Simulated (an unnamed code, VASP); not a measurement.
# BaZnTeSe: VASP beside the unnamed code, part 2 of 2

Aim: how closely do two programs agree when they are given the same cell, functional and k mesh? The cell is invented: As first built, before any earlier steps moved the atoms: it takes the ZnCdTeSe structure with some of its atoms replaced by other elements, volume scaled by an estimate. It may not be a known or stable phase. The cell comes out of the VASP series on this material, whose earlier steps may have relaxed, scaled or displaced it; both programs get it as it stands.

VASP 6.6.1 and the unnamed code.

So far: The structure; VASP: band structure, HSE06.

**3. The unnamed code: band structure, HSE06**

Level of this step: the unnamed code beside VASP: Kohn-Sham DFT, plane waves, HSE06 (unnamed code).

The unnamed code runs on its default PAW (the set named soft_2) files.

The same cell, functional, mesh and smearing now go to the unnamed code, which takes its cutoff from its data sets.

File input.yaml:

```yaml
crystal:
  lattice:
    - [4.3879532634, 0.0, 0.0]
    - [-2.1939766317, 3.8000789976, 0.0]
    - [0.0, 0.0, 8.4161277864]
  atoms:
    - { symbol: Ba, position: [0.333333333, 0.666666667, 0.5361659259] }
    - { symbol: Te, position: [0.666666667, 0.333333333, 0.3050272947] }
    - { symbol: Se, position: [0.333333333, 0.666666667, 0.9161285621] }
    - { symbol: Zn, position: [0.666666667, 0.333333333, 0.9946772173] }
hamiltonian:
  xc: { exchange: pbe, correlation: pbe, exx: { coeff: 0.25, omega: 0.2 } }
  pseudopotentials: { kind: paw }
kpoints:
  mp_grid: { grid: [4, 4, 2] }
  band_path:
    path:
      - [0.0, 0.0, 0.0]
      - [0.4, 0.0, 0.0]
      - [0.4, 0.2, 0.0]
      - [0.2, 0.2, 0.0]
      - [0.0, 0.0, 0.1]
      - [0.0, 0.0, 0.5]
      - [0.4, 0.0, 0.5]
      - [0.4, 0.2, 0.5]
      - [0.2, 0.2, 0.5]
      - [0.5, 0.0, 0.4]
      - [0.33333, 0.33333, 0.0]
      - [0.33333, 0.33333, 0.5]
    npoints: 1
scf:
  occupations: { method: gaussian, width: 0.05 }
  n_extra_bands: 8
output:
  forces: true
  stress: true
  eigenvalues: true
```

Command:

```console
dft run input.yaml --threads 4 --pin off --max-ram 9216MiB --backend cpu --events-out ev --progress --plain --runs-dir out
```

Numbers of over 12 decimals in the logs are rounded to 6 here.

Log:

```text
Warning: output.stress: scf.convergence.dr2_threshold = 1e-7 eV (the SCF's general default) is looser than the 4e-10 eV advised for a printed stress (1e-10 eV for each atom of the cell: 4). What an SCF threshold leaves in a stress goes as its square root, and in the free energy as the threshold itself, and one threshold admits the most on a small cell: [figures from the program's tests cut] Set scf.convergence.dr2_threshold to 4e-10 eV or tighter. The threshold is an SCF's pass mark: one that does not reach it within its budget of iterations ends unconverged, or closes short of it on a stop that the run arms, and scf.convergence.dr2_threshold's page says what that costs each kind of run
Warning: output.stress: scf.exx.energy_threshold = 1e-6 eV is looser than the 4e-8 eV advised for a stress under a hybrid functional (1e-8 eV for each atom of the cell: 4). Every SCF of the exchange loop can meet its threshold on dr2 while the loop round them stops early: no threshold on dr2 bounds what that leaves in the stress. Set scf.exx.energy_threshold to 4e-8 eV or tighter. The threshold is the loop's pass mark: a loop that does not reach it within its budget of cycles ends unconverged, and scf.exx.energy_threshold's page has the law
scf.n_extra_bands = 8 over 27 filled bands (N_el = 54.0): the run solves 35 bands
Engine: dft, aarch64-unknown-linux-gnu
Pseudopotentials: kind: paw
Pseudopotential: Ba, paw, valence charge 10, recommended cutoff 420 eV (normal), Ba.paw
Pseudopotential: Te, paw, valence charge 16, recommended cutoff 420 eV (normal), Te.paw
Pseudopotential: Se, paw, valence charge 16, recommended cutoff 420 eV (normal), Se.paw
Pseudopotential: Zn, paw, valence charge 12, recommended cutoff 420 eV (normal), Zn.paw
Functional definition: unnamed
  parameter a_1 = 0.25
  parameter omega_1 = 0.2/angstrom
  exchange = pbe_x + (-a_1)*pbe_x_sr(omega_1) + a_1*exact_x_sr(omega_1)
  correlation = pbe_c
Crystal: 4 atoms, lattice volume = 140.335 Å³
Basis set: ecut = 420 eV, 2747 PW (Γ), exchange–correlation on 60×60×120 points (8 copies of the dense FFT grid, shifted against one another)
Bands: 35, of which v1, the nominal top of the filled ones, is band 27 counted from 1 (26 counted from 0)
Symmetry: 6 space group operations
Space group: P3m1 (ITA 156), of the structure as read, at distance tolerance 5.2e-5 Å
k-points: 8 of 32 (time reversal used)
Non-local potential: Ba, projectors of the file, l = 0: 3, l = 1: 2, l = 2: 2, l = 3: 2
Non-local potential: Te, projectors of the file, l = 0: 2, l = 1: 2, l = 2: 2, l = 3: 2
Non-local potential: Se, projectors of the file, l = 0: 2, l = 1: 2, l = 2: 3, l = 3: 1
Non-local potential: Zn, projectors of the file, l = 0: 2, l = 1: 2, l = 2: 3, l = 3: 1
PAW form: soft (Blöchl's): semilocal exchange-correlation on the pseudo side does not see the compensation charge
PAW frozen core: Ba, regenerated for the run's functional, and the local potential with it (the file was generated under x = pbe(κ = 0.804, μ = 0.219515), c = pbe(β = 0.066725))
PAW frozen core: Te, regenerated for the run's functional, and the local potential with it (the file was generated under x = pbe(κ = 0.804, μ = 0.219515), c = pbe(β = 0.066725))
PAW frozen core: Se, regenerated for the run's functional, and the local potential with it (the file was generated under x = pbe(κ = 0.804, μ = 0.219515), c = pbe(β = 0.066725))
PAW frozen core: Zn, regenerated for the run's functional, and the local potential with it (the file was generated under x = pbe(κ = 0.804, μ = 0.219515), c = pbe(β = 0.066725))
PAW one-centre angular grid: Ba, 194 points (default); XC on 64 Gauss nodes
PAW one-centre angular grid: Te, 590 points (default); XC on 64 Gauss nodes
PAW one-centre angular grid: Se, 590 points (default); XC on 64 Gauss nodes
PAW one-centre angular grid: Zn, 590 points (default); XC on 64 Gauss nodes
Initial density: superposition of atomic densities (neutral atoms: chi_scale 0, normalization atom), corrected by the library's trained network
Initial wavefunctions: pseudopotential atomic-orbital guess
Functional: x = pbe(κ = 0.804, μ = 0.219515), c = pbe(β = 0.066725), warm-up for x = pbe(κ = 0.804, μ = 0.219515) + 0.25 (exact − pbe) at short range (hse, ω = 0.2 Å⁻¹), c = pbe(β = 0.066725)
SCF iter   1: F=—  HF=-21720.836436 eV  |F-HF|=—  |Δ(HF+E_count)|=         —  Δρ=1.74e-3  dr2=1.47e-2  ethr=1.77e-3  ⟨swp⟩=14.4  Hψ=1580  notcnv=0
preconditioner: auto → none  [insulator: Δε(μ)=0.136 eV  Ē_g=10.538 eV  σ=0.050 eV  W_gap=0.94  n_scr=36 (ndim 8)  ℏωp=17.7 eV  f_vac=0.121  D(μ)=0.33/eV (n_scr^D=0)]
SCF iter   2: F=—  HF=-21720.840627 eV  |F-HF|=—  |Δ(HF+E_count)|=   4.19e-3  Δρ=1.93e-3  dr2=3.13e-2  ethr=2.73e-5  ⟨swp⟩=6.2  Hψ=893  notcnv=0
SCF iter   3: F=—  HF=-21720.835884 eV  |F-HF|=—  |Δ(HF+E_count)|=   4.74e-3  Δρ=6.60e-4  dr2=2.29e-3  ethr=2.73e-5  ⟨swp⟩=5.8  Hψ=740  notcnv=0
iter 4 solved again at ethr=2.68e-7 eV; its pass at ethr=4.25e-6 eV (dr2=1.45e-4 eV) is discarded
SCF iter   4: F=—  HF=-21720.835912 eV  |F-HF|=—  |Δ(HF+E_count)|=   2.83e-5  Δρ=3.27e-4  dr2=1.90e-4  ethr=2.68e-7  ⟨swp⟩=4.2  Hψ=1243  notcnv=0
[...]
SCF 1 converged in 10 iterations: F = -21720.835963 eV  dr2 = 5.11e-10
  greatest PAW one-centre occupation: 1.000 electrons in one spin orbital (limit 2), on the Se atom at site 2 (counted from 0), in its partial waves of l = 2
Initial density: handed on by an earlier stage of this run
Initial wavefunctions: those handed on with the density
Functional: x = pbe(κ = 0.804, μ = 0.219515) + 0.25 (exact − pbe) at short range (hse, ω = 0.2 Å⁻¹), c = pbe(β = 0.066725)
Exchange kernel: α = 0.2500, screened, ω = 0.2000 Å⁻¹, Wigner–Seitz truncation, v(0) = 1119.1195 eV·Å³, q-mesh 4×4×2, nearest image of the exchange supercell L = 16.83 Å, pair-density grid 20×20×40, without the augmentation charges, whose exchange is taken in its separable form by FFT convolution over the k-point mesh (sized by the pseudopotential files, 27×27×60 at the most), smooth part of the exact exchange by density-matrix convolution
Frozen-core exchange: fock
[...]
preconditioner: auto → none  [insulator: Δε(μ)=0.762 eV  Ē_g=12.600 eV  σ=0.050 eV  W_gap=1.00  n_scr=36 (ndim 8)  ℏωp=17.7 eV  f_vac=0.121  D(μ)=0.00/eV (n_scr^D=0)]
[...]
SCF iter   3: F=—  HF=-21731.954254 eV  |F-HF|=—  |Δ(HF+E_count)|=   5.34e-3  Δρ=2.08e-3  dr2=8.87e-3  ethr=2.21e-5  ⟨swp⟩=4.9  Hψ=831  notcnv=0
SCF iter   4: F=—  HF=-21731.952488 eV  |F-HF|=—  |Δ(HF+E_count)|=   1.77e-3  Δρ=1.17e-3  dr2=9.04e-4  ethr=4.05e-6  ⟨swp⟩=4.0  Hψ=630  notcnv=0
SCF iter   5: F=—  HF=-21731.952412 eV  |F-HF|=—  |Δ(HF+E_count)|=   7.62e-5  Δρ=3.37e-4  dr2=9.08e-5  ethr=4.21e-7  ⟨swp⟩=4.0  Hψ=713  notcnv=0
SCF iter   6: F=-21731.952392 eV  HF=-21731.952396 eV  |F-HF|=4.43e-6  |Δ(HF+E_count)|=   1.61e-5  Δρ=5.11e-5  dr2=5.90e-6  ethr=4.01e-8  ⟨swp⟩=4.0  Hψ=810  notcnv=0
SCF 2 stopped early in 6 iterations: F = -21731.952392 eV  dr2 = 5.90e-6
  Residual-converged pass: ⟨swp⟩=4.1  Hψ=900  notcnv=0  max |occ|·‖R‖ = 5.9e-6 eV (tolerance 6.7e-6 eV)  dr2=5.92e-6  dr2_onsite=1.42e-6  max |Δocc| = 6.8e-30
hybrid outer 1: dexx = +2.145e-2 eV, tail = 1.47e-4 eV
Exchange kernel: α = 0.2500, screened, ω = 0.2000 Å⁻¹, Wigner–Seitz truncation, v(0) = 1119.1195 eV·Å³, q-mesh 4×4×2, nearest image of the exchange supercell L = 16.83 Å, pair-density grid 20×20×40, without the augmentation charges, whose exchange is taken in its separable form by FFT convolution over the k-point mesh (sized by the pseudopotential files, 27×27×60 at the most), smooth part of the exact exchange by density-matrix convolution
Frozen-core exchange: fock
SCF iter   1: F=—  HF=-21731.952050 eV  |F-HF|=—  |Δ(HF+E_count)|=         —  Δρ=5.59e-5  dr2=3.96e-6  ethr=1.36e-6  ⟨swp⟩=6.1  Hψ=664  notcnv=0
preconditioner: auto → none  [insulator: Δε(μ)=0.744 eV  Ē_g=12.418 eV  σ=0.050 eV  W_gap=1.00  n_scr=36 (ndim 8)  ℏωp=17.7 eV  f_vac=0.128  D(μ)=0.00/eV (n_scr^D=0)]
SCF iter   2: F=—  HF=-21731.952053 eV  |F-HF|=—  |Δ(HF+E_count)|=   3.19e-6  Δρ=4.01e-5  dr2=1.96e-6  ethr=1.66e-9  ⟨swp⟩=5.0  Hψ=1033  notcnv=0
SCF iter   3: F=—  HF=-21731.952053 eV  |F-HF|=—  |Δ(HF+E_count)|=   1.68e-7  Δρ=9.94e-6  dr2=7.48e-7  ethr=9.03e-10  ⟨swp⟩=4.1  Hψ=713  notcnv=0
SCF iter   4: F=—  HF=-21731.952053 eV  |F-HF|=—  |Δ(HF+E_count)|=   1.50e-7  Δρ=4.92e-6  dr2=1.82e-7  ethr=3.40e-10  ⟨swp⟩=4.1  Hψ=688  notcnv=0
SCF iter   5: F=—  HF=-21731.952053 eV  |F-HF|=—  |Δ(HF+E_count)|=   5.96e-8  Δρ=1.76e-6  dr2=5.21e-9  ethr=8.22e-11  ⟨swp⟩=4.6  Hψ=713  notcnv=0  defer=1
SCF iter   6: F=-21731.952053 eV  HF=-21731.952053 eV  |F-HF|=5.86e-10  |Δ(HF+E_count)|=  3.97e-10  Δρ=6.41e-7  dr2=8.54e-10  ethr=2.37e-12  ⟨swp⟩=4.5  Hψ=918  notcnv=0
SCF 3 converged in 6 iterations: F = -21731.952053 eV  dr2 = 8.54e-10
  Residual-converged pass: ⟨swp⟩=3.5  Hψ=662  notcnv=0  max |occ|·‖R‖ = 2.7e-7 eV (tolerance 2.7e-7 eV)  dr2=8.57e-10  dr2_onsite=2.40e-10  max |Δocc| = 1.8e-33
hybrid outer 2: dexx = +2.406e-6 eV, tail = 4.65e-8 eV, Δε = 5.05e-3 eV (about 1.48e-4 eV left of the loop's levels), ΔF = 7.22e-3 eV/Å (tail 9.54e-4)
NSCF: frozen V_eff on 12 k-points
hybrid SCF converged: 2 outer / 12 inner (+10 warm-up), last move |dexx| = 2.41e-6 eV, tail = 4.65e-8 eV
Stability not checked: this state was not tested for a lower state beside it, because the functional holds exact exchange (a hybrid, or Hartree-Fock), whose exchange loop this test does not read (fock_operator; see scf.lower_state_search)
Free energy (F): -21731.952053 eV
Frozen-core exchange: fock
Harris-Foulkes:  -21731.952053 eV  (|F-HF|=5.86e-10)
Internal energy: -21731.952053 eV  (E = F + TS)
E sigma→0 (E₀):  -21731.952053 eV
Fermi energy:    6.025422 eV
--- Per-component energies (eV) ---
  E_band       = -867.292954
  E_kinetic    = 598.804196
  E_local      = -7240.630122  (includes V_loc(G=0)·N_el)
  E_nonlocal   = -230.269284
  E_hartree    = 3563.218755
  E_xc         = -427.166660
  E_vxc        = -312.609517  (∫ρ·V_xc dr)
  E_exx        = -175.020397  (= α·E_x^exact, valence–valence)
  E_paw        = -13574.684339  (= ΣΔE_a)
  E_vpaw       = -458.984762  (= ΣTr[D̂ρ^β])
  E_aug_tail   = -0.001190  (compensation charges beyond the density's cutoff)
  E_ewald      = -4245.445687
  E_core_change = -0.757325  (= ΣΔE_core)
  E_smearing   = -0.000000  (= −TS)
  E_closure    = 0.000000  (closes the sum)
  Σ components = -21731.952053   (vs F -21731.952053, Δ=0.00e0)
--- Forces (eV/Å), atoms counted from 1 ---
  atom   1  Ba    -0.00000000     0.00000000    -0.10501202
  atom   2  Te     0.00000000    -0.00000000     0.18713073
  atom   3  Se    -0.00000000    -0.00000000    -0.16581812
  atom   4  Zn     0.00000000     0.00000000     0.08392013
  max |Σ_I F_I| component: 2.21e-4 eV/Å
--- Stress (GPa, compression-positive) ---
        1.381861       0.000000       0.000000
        0.000000       1.381861      -0.000000
        0.000000      -0.000000       0.792608
  P = ⅓ Tr σ = 1.1854 GPa (11.854 kbar)
--- Band table (eV; the first three rows and the last of 8) ---
  k-point 0: bands = [... 23 lower, 4.4584, 4.6208, 5.5768, 5.5768, 6.3964, 9.4512, 10.0507, 10.0507, ... 4 higher]
  k-point 1: bands = [... 23 lower, 4.4148, 4.4148, 5.6522, 5.6522, 7.3485, 8.1173, 10.0184, 10.0184, ... 4 higher]
  k-point 2: bands = [... 23 lower, 3.9879, 4.4806, 4.7231, 5.4853, 8.0262, 8.8049, 9.5712, 10.5215, ... 4 higher]
  k-point 7: bands = [... 23 lower, 3.2121, 4.2092, 4.5022, 5.4280, 8.3630, 8.6357, 10.2398, 10.5342, ... 4 higher]
```

Run time: 66 s. Hardware: 4 threads of Arm Neoverse V2, shared host; peak memory 1.9 GiB; 4.1 min of CPU time.

In the SCF lines HF is the Harris–Foulkes energy and dr2 the Hartree energy of the density residual, in eV; the loop may stop once dr2 is under the threshold and the program's other checks hold. Hψ counts applications of the Hamiltonian.

**4. Differences**

Known differences besides the PAW data sets themselves: exact exchange at q = 0 is treated differently, which shows on coarse meshes; VASP keeps PBE cores, the unnamed code makes them for the functional; the data sets hold 54 valence electrons in the unnamed code (default PAW (the set named soft_2) files) and 34 in VASP; the cutoff is 420 eV in the unnamed code and 400 eV in VASP; VASP takes a coarser grid for exact exchange (PRECFOCK = Fast). Total energies have different zeros and are not compared.

The two programs side by side:

| quantity | unnamed code | VASP | difference |
| --- | --- | --- | --- |
| gap over the path points (eV) | 0.744 | 0.725 | +0.020 |

Forces (eV/Å; atoms numbered as in POSCAR):

| atom | unnamed code x, y, z | VASP x, y, z |
| --- | --- | --- |
| Ba1 | 0.000, 0.000, -0.105 | 0.000, 0.000, -0.082 |
| Te2 | 0.000, 0.000, 0.187 | 0.000, 0.000, 0.114 |
| Se3 | 0.000, 0.000, -0.166 | 0.000, 0.000, -0.118 |
| Zn4 | 0.000, 0.000, 0.084 | 0.000, 0.000, 0.085 |

Levels at points of the path, from each program's valence-band top (eV; 4 filled, then empty):

| k (reciprocal lattice) | unnamed code | VASP |
| --- | --- | --- |
| 0.000 0.000 0.000 | -1.19 -1.03 -0.07 -0.07 0.74 3.80 4.40 | -1.19 -1.04 -0.08 -0.08 0.72 3.83 4.38 |
| 0.400 0.000 0.000 | -1.99 -1.74 -1.12 -0.28 2.33 3.36 3.58 | -1.99 -1.76 -1.14 -0.29 2.32 3.34 3.57 |
| 0.400 0.200 0.000 | -1.92 -1.68 -1.29 -0.74 2.78 3.50 4.39 | -1.92 -1.71 -1.31 -0.76 2.76 3.48 4.39 |
| 0.200 0.200 0.000 | -2.32 -1.35 -1.02 -0.54 2.88 3.16 4.11 | -2.32 -1.37 -1.04 -0.55 2.87 3.15 4.11 |
| 0.000 0.000 0.100 | -1.20 -1.08 -0.07 -0.07 0.81 3.71 4.40 | -1.20 -1.09 -0.07 -0.07 0.79 3.73 4.37 |
| 0.000 0.000 0.500 | -1.24 -1.24 0.00 0.00 1.70 2.46 4.37 | -1.24 -1.24 0.00 0.00 1.68 2.49 4.35 |
| 0.400 0.000 0.500 | -2.05 -1.67 -0.84 -0.15 2.27 3.14 3.61 | -2.05 -1.69 -0.85 -0.15 2.26 3.14 3.60 |
| 0.400 0.200 0.500 | -2.35 -1.63 -1.15 -0.22 2.58 3.21 4.56 | -2.35 -1.64 -1.16 -0.23 2.57 3.19 4.56 |
| 0.200 0.200 0.500 | -2.40 -1.31 -0.93 -0.20 2.52 3.05 4.24 | -2.40 -1.32 -0.94 -0.20 2.50 3.04 4.23 |
| 0.500 0.000 0.400 | -2.12 -1.78 -0.90 -0.19 2.23 3.20 3.68 | -2.12 -1.79 -0.91 -0.19 2.21 3.20 3.67 |

The forces differ by 26 meV/Å r.m.s., which is 44.7 % of the r.m.s. force of 0.06 eV/Å (both taken over all components). Among the levels compared (up to four filled and three empty ones at each point), filled levels agree within 22 meV and empty ones within 37 meV.

**5. What moves the difference**

The difference is large enough to ask for its cause, so further runs change the set-up of one program at a time, as the table lists.

| run | r.m.s. force difference (meV/Å) |
| --- | --- |
| as above | 26 |
| cores kept as stored, as VASP does | 26 |

The further unnamed-code run took 66 s on 4 threads of Arm Neoverse V2, shared host.

**6. Results**

```json
{
  "r.m.s. force difference (band structure, HSE06)": "26 meV/Å"
}
```

**Reading.** The r.m.s. force difference is 26 meV/Å (band structure, HSE06), beyond the 12 meV/Å picked in this series as the mark of a large difference. For band structure, HSE06: no further run halves the r.m.s. force difference; only the unnamed code's side was varied. 2 further runs on this material are not shown. How closely two codes agree says nothing of how well the functional describes the real material.

[Lines on the potential files, build, host, timing and source positions are cut from VASP's logs without a mark.]

[Logs are printed without paths, hosts, clocks, repeated set-up lines and the standing remarks that a program may print on its own settings, such as how far it seeks lower states.]

[Hosts, paths, dates, database ids (printed as entryN), source tags and the programs' standing remarks are cut or masked in the printed files.]
